# TO phonon of zinc blende InAs

Zinc blende InAs has a single zone-centre optical vibration, the threefold T2 mode, in which the In and As sublattices move against each other. Its transverse branch (TO) is not stiffened by a macroscopic field, so bond stiffness and reduced mass fix the frequency. Longer bonds are softer, and an error in the lattice constant passes straight into the phonon.

The measurements come from "Spatially resolved Raman spectroscopy study of uniform and tapered InAs micro-nano wires: Correlation of strain and polytypism" (2016, arXiv:1605.07345). The wires contain both zinc blende and wurtzite.

| quantity, as the paper describes it | measured | unit | conditions | method | source |
| --- | --- | --- | --- | --- | --- |
| Raman mode: TO, deconvoluted higher-frequency component | 216.1 | cm⁻¹ | 300 K | spatially resolved Raman, 488 nm; base of tapered wire, about 2 um diameter, mixed ZB/WZ, self-catalysed MOVPE on … | this paper |
| Raman mode: TO, deconvoluted higher-frequency component | 218.6 | cm⁻¹ | 80 K | spatially resolved Raman, 488 nm; base of tapered wire, about 2 um diameter, mixed ZB/WZ, self-catalysed MOVPE on … | this paper |
| Raman mode: TO, deconvoluted higher-frequency component | 216.5 | cm⁻¹ | 300 K | spatially resolved Raman, 488 nm; uniform wire, about 500 nm diameter, mixed ZB/WZ, self-catalysed MOVPE on … | this paper |
| Raman mode: TO, deconvoluted higher-frequency component | 218.9 | cm⁻¹ | 80 K | spatially resolved Raman, 488 nm; uniform wire, about 500 nm diameter, mixed ZB/WZ, self-catalysed MOVPE on … | this paper |

Each value is the upper component of one asymmetric peak, fitted together with a wurtzite E2 component 1.4 to 2.9 cm⁻¹ below it. The frequencies are tabulated without errors; elsewhere the paper quotes ±0.06 cm⁻¹ for the TO mode at 80 K but ±1.5 cm⁻¹ at 190 K. The spectral resolution is about 1.5 cm⁻¹, and at the tapered base at 300 K the TO component has only 0.17 of its neighbour's intensity. Polarization and a second laser line support the assignment, though the authors grant that fitting alone cannot secure it. Elsewhere they report about 214.5 cm⁻¹ for a 1.2 µm uniform wire and about 218 cm⁻¹ at a thick base, both at room temperature; the bulk value they cite is about 217.5 cm⁻¹. They reject laser heating and confinement as causes of the red shift and attribute it to tension from the wurtzite regions.

A phonon needs accurate ground-state forces, so density functionals in VASP are the natural tool. LDA is expected to give short, stiff bonds and PBE long, soft ones. PBEsol should repair the lattice constant, and r2SCAN should also treat the small gap better, for somewhat more work. With two atoms per cell, each phonon run takes minutes on one MPI rank. The model is strain-free zinc blende with static nuclei.

| quantity | unit | measured | LDA: value, miss | PBE: value, miss | PBEsol: value, miss | r2SCAN: value, miss |
| --- | --- | --- | --- | --- | --- | --- |
| TO phonon (T2) (base of tapered wire, about 2 um …) | cm⁻¹ | 216.1 | 212.8, −3.3 (−1.5 %) | 197.2, −18.9 (−8.8 %) | 207.0, −9.1 (−4.2 %) | 210.1, −6.0 (−2.8 %) |
| TO phonon (T2) (base of tapered wire, about 2 um …) | cm⁻¹ | 218.6 | 212.8, −5.8 (−2.6 %) | 197.2, −21.4 (−9.8 %) | 207.0, −11.6 (−5.3 %) | 210.1, −8.5 (−3.9 %) |
| TO phonon (T2) (uniform wire, about 500 nm …) | cm⁻¹ | 216.5 | 212.8, −3.7 (−1.7 %) | 197.2, −19.3 (−8.9 %) | 207.0, −9.5 (−4.4 %) | 210.1, −6.4 (−3.0 %) |
| TO phonon (T2) (uniform wire, about 500 nm …) | cm⁻¹ | 218.9 | 212.8, −6.1 (−2.8 %) | 197.2, −21.7 (−9.9 %) | 207.0, −11.9 (−5.4 %) | 210.1, −8.8 (−4.0 %) |
| CPU time of the runs behind the values | min |  | 7.2 (EPYC 7R13) | 22 (Xeon 8375C) | 12 (EPYC 7R13) | 23 (Xeon 8488C) |

Every level is too low in every row, LDA by 3.3 to 6.1 cm⁻¹ and PBE by 18.9 to 21.7 cm⁻¹. If the two fitted labels were exchanged, the 300 K targets would fall to 214.1 and 213.6 cm⁻¹. LDA would then be about 1 cm⁻¹ low, but PBE still more than 16. PBE's large miss, as run, therefore does not hang on the labels. LDA is the closest in every row, 2.7 cm⁻¹ ahead of r2SCAN, and the scatter among the paper's own TO values cannot reverse this, since all of them lie above both levels. But the two levels have different cells, so the lead does not show LDA to be the better method.

The PBE run first relaxes the cell (`ISIF = 3`), then displaces the atoms both ways by 0.015 Å (`IBRION = 6`, `NFREE = 2`, `POTIM`). The TO frequency is read from the three equal lines at the top of the mode list; the acoustic modes below them vanish to within 0.1 cm⁻¹, as they should.

Input:

```
=== INCAR.step1 ===
PREC = Accurate ; ENCUT = 600
EDIFF = 1E-8 ; ISMEAR = 0
SIGMA = 0.03 ; LREAL = False
LASPH = True ; NELM = 80
ALGO = Fast ; ISIF = 3
LWAVE = False ; LCHARG = False
GGA = PE ; IBRION = 2
NSW = 40 ; EDIFFG = -0.002
=== INCAR.step2 ===
PREC = Accurate ; ENCUT = 600
EDIFF = 1E-8 ; ISMEAR = 0
SIGMA = 0.03 ; LREAL = False
LASPH = True ; NELM = 80
ALGO = Fast ; ISIF = 2
LWAVE = False ; LCHARG = False
GGA = PE ; IBRION = 6
NFREE = 2 ; POTIM = 0.015
NSW = 1
=== KPOINTS ===
regular mesh
0
Gamma
  10 10 10
=== POSCAR at the start ===
InAs
1.0
    0.0000000000      3.0941320029      3.0941320029
    3.0941320029      0.0000000000      3.0941320029
    3.0941320029      3.0941320029      0.0000000000
  In              As
     1     1
Direct
     0.0000000000000000    0.0000000000000000    0.0000000000000000
     0.2500000000000000    0.2500000000000000    0.2500000000000000
=== PAW datasets ===
In_d As (PBE set)
[the cell comes from an earlier relaxation]
```

Launched with:

```
cp INCAR.step1 INCAR
mpirun -np 1 vasp_std > vasp.out
cp CONTCAR POSCAR
cp INCAR.step2 INCAR
mpirun -np 1 vasp_std > vasp.out
```

Printed output ([...] marks what is left out):

```
--- OSZICAR ---
[last line of the first step]
   2 F= -.77190215E+01 E0= -.77189984E+01  d E =-.131572E-05
--- OUTCAR ---
 Subroutine INISYM returns: Found 24 space group operations
 Found     47 irreducible k-points:
   k-points           NKPTS =     47   k-points in BZ     NKDIM =     47   number of bands    NBANDS=     13
[...]
   1 f  =    5.910901 THz    37.139286 2PiTHz  197.166435 cm-1    24.445511 meV
   2 f  =    5.910901 THz    37.139286 2PiTHz  197.166435 cm-1    24.445511 meV
   3 f  =    5.910901 THz    37.139286 2PiTHz  197.166435 cm-1    24.445511 meV
   4 f/i=    0.002015 THz     0.012658 2PiTHz    0.067200 cm-1     0.008332 meV
   5 f/i=    0.002015 THz     0.012658 2PiTHz    0.067200 cm-1     0.008332 meV
   6 f/i=    0.002015 THz     0.012658 2PiTHz    0.067200 cm-1     0.008332 meV
```

Time: 22 min of wall time (22 min of CPU time) on 1 MPI rank of Intel Xeon Platinum 8375C at 2.90GHz (Ice Lake), shared host; peak memory 0.43 GiB.

The LDA run changes the functional, the datasets, the starting cell and the electronic minimiser.

The input, as changes against the previous one (- removed, + added):

```diff
-INCAR.step1: ALGO = Fast
+INCAR.step1: ALGO = Normal
-INCAR.step1: GGA = PE
-INCAR.step2: ALGO = Fast
+INCAR.step2: ALGO = Normal
-INCAR.step2: GGA = PE
-POSCAR: 0.00000 3.09413 3.09413
-POSCAR: 3.09413 0.00000 3.09413
-POSCAR: 3.09413 3.09413 0.00000
+POSCAR: 0.00000 3.01608 3.01608
+POSCAR: 3.01608 0.00000 3.01608
+POSCAR: 3.01608 3.01608 0.00000
-PAW: In_d As (PBE set)
+PAW: In_d As (LDA set)
```

Command:

```
cp INCAR.step1 INCAR
mpirun -np 1 vasp_std > vasp.out
cp CONTCAR POSCAR
cp INCAR.step2 INCAR
mpirun -np 1 vasp_std > vasp.out
```

Printed output ([...] marks what is left out):

```
--- OSZICAR ---
[last line of the first step]
   1 F= -.90290703E+01 E0= -.90290471E+01  d E =-.902907E+01
--- OUTCAR ---
 Subroutine INISYM returns: Found 24 space group operations
 Found     47 irreducible k-points:
   k-points           NKPTS =     47   k-points in BZ     NKDIM =     47   number of bands    NBANDS=     13
[...]
   1 f  =    6.380216 THz    40.088079 2PiTHz  212.821093 cm-1    26.386441 meV
   2 f  =    6.380216 THz    40.088079 2PiTHz  212.821093 cm-1    26.386441 meV
   3 f  =    6.380216 THz    40.088079 2PiTHz  212.821093 cm-1    26.386441 meV
   4 f/i=    0.002823 THz     0.017739 2PiTHz    0.094174 cm-1     0.011676 meV
   5 f/i=    0.002823 THz     0.017739 2PiTHz    0.094174 cm-1     0.011676 meV
   6 f/i=    0.002823 THz     0.017739 2PiTHz    0.094174 cm-1     0.011676 meV
```

The run used 7.2 min of wall time (7.2 min of CPU time) on 1 MPI rank of AMD EPYC 7R13 (Zen 3), shared host; peak memory 0.35 GiB.

No linear-response run was made at any of the four levels, hence there are no dielectric constants, Born charges or LO modes; the TO value needs none of them.

Temperature has the wrong sign to explain the misses. Cooling to 80 K raises the listed frequencies by 2.5 and 2.4 cm⁻¹, away from the static results, although the slope fitted for the uniform wire implies only about 1 cm⁻¹. Tension has the wrong sign too: against the cited bulk value, the 300 K misses grow by 1.0 to 1.4 cm⁻¹.

The cell matters much more, though not in the same direction for every level. The deposited start cell is about 0.4 % short, so the usual room-temperature constant, recalled as 6.06 Å, is the better yardstick. PBE relaxes to 6.188 Å, r2SCAN to 6.11, PBEsol to 6.091 and LDA to 6.032. The paper cites a Grüneisen parameter of 1.21; the computed LDA, PBEsol and PBE values imply about 1, if their cells alone make them differ. On that basis, moving to 6.06 Å would raise PBE by roughly 13 to 16 cm⁻¹, r2SCAN by 5 to 6 and PBEsol by 3 to 4, and lower LDA by 3 to 4. By this estimate most of PBE's miss at 300 K comes from its long cell, while LDA owes part of its closeness to a short one.

After this estimate r2SCAN lies near the 300 K values, though still roughly 2 to 4 cm⁻¹ below the 80 K ones, which suit a static calculation better. The other three remain roughly 3 to 7 cm⁻¹ low even at 300 K. Those three are the levels at which the cell came out metallic, on a 10 × 10 × 10 mesh with 0.03 eV smearing chosen for a semiconductor. Partly filled states at Γ, split by the T2 displacement, would soften the mode, and a coarse mesh gives that one point too much weight. This fits the pattern but is conjecture: the r2SCAN gap at Γ is only 0.08 eV, less than three times the smearing, so that level is not wholly free of the effect, and it may simply give a stiffer bond at equal length. Spin-orbit coupling, absent from these runs, should hardly alter the bonds themselves, but it does rearrange the states at Γ. LDA phonons at 6.06 Å on successively denser meshes would show how much of the remainder is a mesh error.
